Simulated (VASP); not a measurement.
# B2W (P6/mmm) in VASP: notebook, part 3 of 3

VASP 6.6.1. Earlier steps stand in the parts before.

## 4. Relaxation of shape and atoms at fixed volume, PBEsol

This run uses another cell than the first one, of 8.15 Å³/atom, 0.887 times its volume.

File INCAR:

```
PREC = Accurate
ENCUT = 600
EDIFF = 1E-6
ISMEAR = 0
SIGMA = 0.1
LREAL = False
LASPH = True
NELM = 100
ALGO = Normal
ISIF = 4
LWAVE = False
LCHARG = False
GGA = PS
IBRION = 2
NSW = 50
EDIFFG = -0.01
```

File KPOINTS:

```
Automatic mesh
0
Gamma
  18 18 12
```

File POSCAR:

```
B2W
1.0
    2.9531874177      0.0000000000      0.0000000000
   -1.4765937088      2.5575353259      0.0000000000
    0.0000000000      0.0000000000      3.2388226779
B W
2 1
Direct
    0.3333333333      0.6666666667      0.5000000000
    0.6666666667      0.3333333333      0.5000000000
    0.0000000000      0.0000000000      0.0000000000
```

Potentials or basis: VASP PAW PBE potentials, release 64 (B, W_sv).

Run with:

```bash
cat potpaw_PBE.64/B/POTCAR potpaw_PBE.64/W_sv/POTCAR > POTCAR
mpirun -np 1 vasp_std > vasp.out
```

OUTCAR:

```text
PREC = Accurate
   ENCUT = 600
   EDIFF = 1E-6
   ISMEAR = 0
   LREAL = False
   LASPH = True
   NELM = 100
   ISIF = 4
   GGA = PS
   IBRION = 2
   NSW = 50
   EDIFFG = -0.01

 ion  position               nearest neighbor table
   1  0.333  0.667  0.500-   2 1.71   2 1.71   2 1.71   3 2.35   3 2.35   3 2.35   3 2.35   3 2.35
                             3 2.35
   2  0.667  0.333  0.500-   1 1.71   1 1.71   1 1.71   3 2.35   3 2.35   3 2.35   3 2.35   3 2.35
                             3 2.35
   3  0.000  0.000  0.000-   1 2.35   2 2.35   1 2.35   2 2.35   2 2.35   2 2.35   1 2.35   1 2.35
                             2 2.35   2 2.35   1 2.35   1 2.35

  LATTYP: Found a hexagonal cell.
 ALAT       =     2.9531874177
 C/A-ratio  =     1.0967210068

  Lattice vectors:

 A1 = (   2.9531874177,   0.0000000000,   0.0000000000)
 A2 = (  -1.4765937088,   2.5575353259,   0.0000000000)
 A3 = (   0.0000000000,   0.0000000000,   3.2388226779)

Analysis of symmetry for initial positions (statically):
=====================================================================
 Subroutine PRICEL returns:
 Original cell was already a primitive cell.

 Routine SETGRP: Setting up the symmetry group for a
 hexagonal supercell.

 Subroutine GETGRP returns: Found 24 space group operations
 (whereof 24 operations were pure point group operations)
 out of a pool of 24 trial point group operations.

The static configuration has the point symmetry D_6h.

Analysis of symmetry for dynamics (positions and initial velocities):
=====================================================================
 Subroutine PRICEL returns:
 Original cell was already a primitive cell.

 Routine SETGRP: Setting up the symmetry group for a
 hexagonal supercell.

 Subroutine GETGRP returns: Found 24 space group operations
 (whereof 24 operations were pure point group operations)
 out of a pool of 24 trial point group operations.

The dynamic configuration has the point symmetry D_6h.

 Subroutine INISYM returns: Found 24 space group operations
 (whereof 24 operations are pure point group operations),
 and found     1 'primitive' translations

----------------------------------------------------------------------------------------

                                     Primitive cell

  volume of cell :      24.4624

  direct lattice vectors                    reciprocal lattice vectors
     2.953187418  0.000000000  0.000000000     0.338617182  0.195500721  0.000000000
    -1.476593709  2.557535326  0.000000000     0.000000000  0.391001442  0.000000000
     0.000000000  0.000000000  3.238822678     0.000000000  0.000000000  0.308754168

  length of vectors
     2.953187418  2.953187418  3.238822678     0.391001442  0.391001442  0.308754168

  position of ions in fractional coordinates (direct lattice)
     0.333333333  0.666666667  0.500000000
     0.666666667  0.333333333  0.500000000
     0.000000000  0.000000000  0.000000000

  ion indices of the primitive-cell ions
   primitive index   ion index
                 1           1
                 2           2
                 3           3

----------------------------------------------------------------------------------------

 KPOINTS: Automatic mesh

[... 57 lines left out ...]
 SYSTEM =  unknown system
   PREC   = accura    normal or accurate (medium, high low for compatibility)
   ISTART =      0    job   : 0-new  1-cont  2-samecut
   ICHARG =      2    charge: 1-file 2-atom 10-const
   ISPIN  =      1    spin polarized calculation?
   LNONCOLLINEAR =      F non collinear calculations
   LSORBIT =      F    spin-orbit coupling
   LASPH  =      T    aspherical Exc in radial PAW
   ENCUT  =  600.0 eV  44.10 Ry    6.64 a.u.   5.90  5.90  6.47*2*pi/ulx,y,z
   NELM   =    100;   NELMIN=  2; NELMDL= -5     # of ELM steps
   EDIFF  = 0.1E-05   stopping-criterion for ELM
   LREAL  =      F    real-space projection
   EDIFFG = -.1E-01   stopping-criterion for IOM
   NSW    =     50    number of steps for IOM
   IBRION =      2    ionic relax: 0-MD 1-quasi-New 2-CG
   NFREE  =      1    steps in history (QN), initial steepest desc. (CG)
   ISIF   =      4    stress and relaxation
   ISYM   =      2    0-nonsym 1-usesym 2-fastsym
   POTIM  = 0.5000    time-step for ionic-motion
   TEBEG  =    0.0;   TEEND  =   0.0 temperature during run
   PSTRESS=    0.0 pullay stress
   NELECT =      20.0000    total number of electrons
   NUPDOWN=      -1.0000    fix difference up-down
   EMIN   =  10.00;   EMAX   =-10.00  energy-range for DOS
   EFERMI =   0.00;   METHOD = LEGACY
   ISMEAR =     0;   SIGMA  =   0.10  broadening in eV -4-tet -1-fermi 0-gaus
   EFERMI_NEDOS =   21; number of points for ismear=-14 and -15
   IALGO  =     38    algorithm
   IMIX   =      4    mixing-type and parameters
     AMIX     =   0.40;   BMIX     =  1.00
     AMIX_MAG =   1.60;   BMIX_MAG =  1.00
  volume/ion in A,a.u.               =       8.15        55.03
  Fermi-wavevector in a.u.,A,eV,Ry     =   1.530799  2.892791 31.883160  2.343346
  Thomas-Fermi vector in A             =   2.638232
   LORBIT       =      0    0 simple, 1 ext, 2 COOP (PROOUT), +10 PAW based schemes
   GGA     = PS    functional components
   LHFCALC =     F    Hartree Fock is set to
   AEXX    =    0.0000 exact exchange contribution
   IVDW    =     0    specifies the selected vdW correction
   LEPSILON=     F    determine dielectric tensor
   LRPA    =     F    only Hartree local field effects (RPA)
 conjugate gradient relaxation of ions
 non-spin polarized calculation
 Gauss-broadening in eV      SIGMA  =   0.10
  energy-cutoff  :      600.00
  volume of cell :       24.46
 maximum number of plane-waves:       832
 NGX is ok and might be reduce to    24
   NGX = 11   NGY = 11   NGZ = 13

--------------------------------------- Ionic step        1  -------------------------------------------

 number of electron      20.0000003 magnetization

 Free energy of the ion-electron system (eV)
  ---------------------------------------------------
  ext. energy  EPLUGINS =         0.00000000
  ---------------------------------------------------
  free energy    TOTEN  =       -28.15111005 eV

  energy without entropy =      -28.14463251  energy(sigma->0) =      -28.14787128

------------------------ aborting loop because EDIFF is reached ----------------------------------------

  FORCE on cell =-STRESS in cart. coord.  units (eV):
  Direction    XX          YY          ZZ          XY          YZ          ZX
  --------------------------------------------------------------------------------------
  -------------------------------------------------------------------------------------
  Total        3.8862344      3.8862344      3.6922313      0.0000000      0.0000000      0.0000000
  in kB      254.5304522    254.5304522    241.8241445      0.0000000      0.0000000      0.0000000
  external PRESSURE =     250.2950163 kB  Pullay stress =       0.0000000 kB
[... 61 lines left out ...]
--------------------------------------- Ionic step        3  -------------------------------------------

 number of electron      20.0000002 magnetization

 Free energy of the ion-electron system (eV)
  ---------------------------------------------------
  ext. energy  EPLUGINS =         0.00000000
  ---------------------------------------------------
  free energy    TOTEN  =       -28.15148672 eV

  energy without entropy =      -28.14510872  energy(sigma->0) =      -28.14829772

 E-fermi :  13.1102     XC(G=0): -14.0385

 val. band max:       13.1085198420   @ k =   0.2778   0.2778   0.2500
 cond. band min:      13.1133626292   @ k =   0.1667   0.0556   0.5000
 fundamental gap:      0.0048427871
 Fermi energy:        13.1101542703

 k-point     1 :       0.0000    0.0000    0.0000
  band No.  band energies     occupation
      1     -61.8979      2.00000
      2     -26.3035      2.00000
      3     -25.8915      2.00000
      4     -25.8915      2.00000
      5      -3.4245      2.00000
      6       6.9368      2.00000
      7       7.6498      2.00000
      8       7.6498      2.00000
      9       8.6795      2.00000
     10      13.6178      0.00000
     11      13.6178      0.00000
     12      15.8434      0.00000
     13      15.8434      0.00000
     14      17.2559      0.00000
[... 377 lines left out ...]
      1     -61.8506      2.00000
      2     -26.5533      2.00000
      3     -26.1860      2.00000
      4     -26.1067      2.00000
      5       0.4712      2.00000
      6       2.5901      2.00000
      7       6.0097      2.00000
      8       6.4576      2.00000
      9       9.0060      2.00000
     10      10.9988      2.00000
     11      14.0052      0.00000
     12      15.8870      0.00000
     13      16.2327      0.00000
     14      19.4732      0.00000

 [... further k-points ...]
[... 5 lines left out ...]
  --------------------------------------------------------------------------------------
  -------------------------------------------------------------------------------------
  Total        3.7964603      3.7964603      3.7905537      0.0000000     -0.0000000      0.0000000
  in kB      248.6506667    248.6506667    248.2638102      0.0000000     -0.0000000      0.0000000
  external PRESSURE =     248.5217145 kB  Pullay stress =       0.0000000 kB
[... 18 lines left out ...]
  FREE ENERGIE OF THE ION-ELECTRON SYSTEM (eV)
  ---------------------------------------------------
  free  energy   TOTEN  =       -28.1514867201 eV

  energy  without entropy=      -28.1451087212  energy(sigma->0) =      -28.14829772

 reached required accuracy - stopping structural energy minimisation
```

CONTCAR:

```text
B2W
   1.00000000000000
     2.9591330888259133    0.0000000000069713    0.0000000000000000
    -1.4795665443568187    2.5626844281426826    0.0000000000000000
     0.0000000000000000    0.0000000000000000    3.2258204723410948
  B               W
     2     1
Direct
     0.3333333332999970    0.6666666667000030    0.5000000000000000
     0.6666666667000030    0.3333333332999970    0.5000000000000000
     0.0000000000000000    0.0000000000000000    0.0000000000000000

  0.00000000E+00  0.00000000E+00  0.00000000E+00
  0.00000000E+00  0.00000000E+00  0.00000000E+00
  0.00000000E+00  0.00000000E+00  0.00000000E+00
```

Run time: 46 s. Hardware: 1 thread of Intel Xeon 6975P-C (Granite Rapids), shared host; peak memory 0.23 GiB.

Results:

```
Free energy               : -28.1515 eV
Energy gained by relaxing : 0.1 meV/atom
Ionic steps               : 3
Pressure after relaxing   : 24.9 GPa
Band gap on the k mesh    : none (metal or under the smearing width)
```

The path:
| step | energy change (eV) | largest force (eV/Å) | pressure (GPa) | volume (Å³) |
| --- | --- | --- | --- | --- |
| 1 | 0.0000 | 0.0000 | 25.03 | 24.46 |
| 2 | -0.0003 | 0.0000 | 24.92 | 24.46 |
| 3 | -0.0004 | 0.0000 | 24.85 | 24.46 |

Final structure:
```
B W
1.0
     2.95913    0.00000    0.00000
    -1.47957    2.56268    0.00000
     0.00000    0.00000    3.22582
B W
2 1
Cartesian
  0.0000 1.7085 1.6129
  1.4796 0.8542 1.6129
  0.0000 0.0000 0.0000
```

Levels at points of the mesh, in eV from the Fermi level:
```
           k point  band 6  band 7  band 8  band 9  band 10  band 11  band 12  band 13  band 14
(0.00, 0.00, 0.00)   -6.17   -5.46   -5.46   -4.43     0.51     0.51     2.73     2.73     4.15
(0.50, 0.00, 0.00)  -11.00   -6.87   -6.07   -5.16    -0.65     1.18     2.25     3.02     5.39
(0.00, 0.00, 0.50)  -11.34   -2.75   -2.75   -2.49    -2.49    -2.44    -2.44    -0.58     4.33
(0.50, 0.00, 0.50)   -9.47   -7.77   -7.53   -4.75     1.22     2.65     3.59     5.11     5.23
```

Caveat: the PAW data sets were made with another functional, which shifts forces and pressure a little.

## 5. Overview

```tsv
task	cell	cutoff (eV)	gap on the mesh (eV)	pressure (GPa)
single point	P6/mmm, 9.2 Å³/atom	520	none	-16.8
single point	P6/mmm, 9.54 Å³/atom	520	none	-25.8
relaxation of shape and atoms at fixed volume	relaxed at fixed volume	600	none	24.9
```

Alike in all rows: level PBEsol; potentials or basis VASP PAW PBE potentials, release 64 (B, W_sv); no spin polarisation; k mesh 18 × 18 × 12; smearing gaussian 0.1 eV.

Caveats: so large a pressure means that the cell lies far from this level's equilibrium, or that cutoff or potentials fall short (some runs); the potentials were made for another functional, which shifts forces and pressure (some runs); the PAW data sets were made with another functional, which shifts forces and pressure a little (some runs).

Total energies depend on the potentials used, so only differences within one code and one set of settings carry meaning.
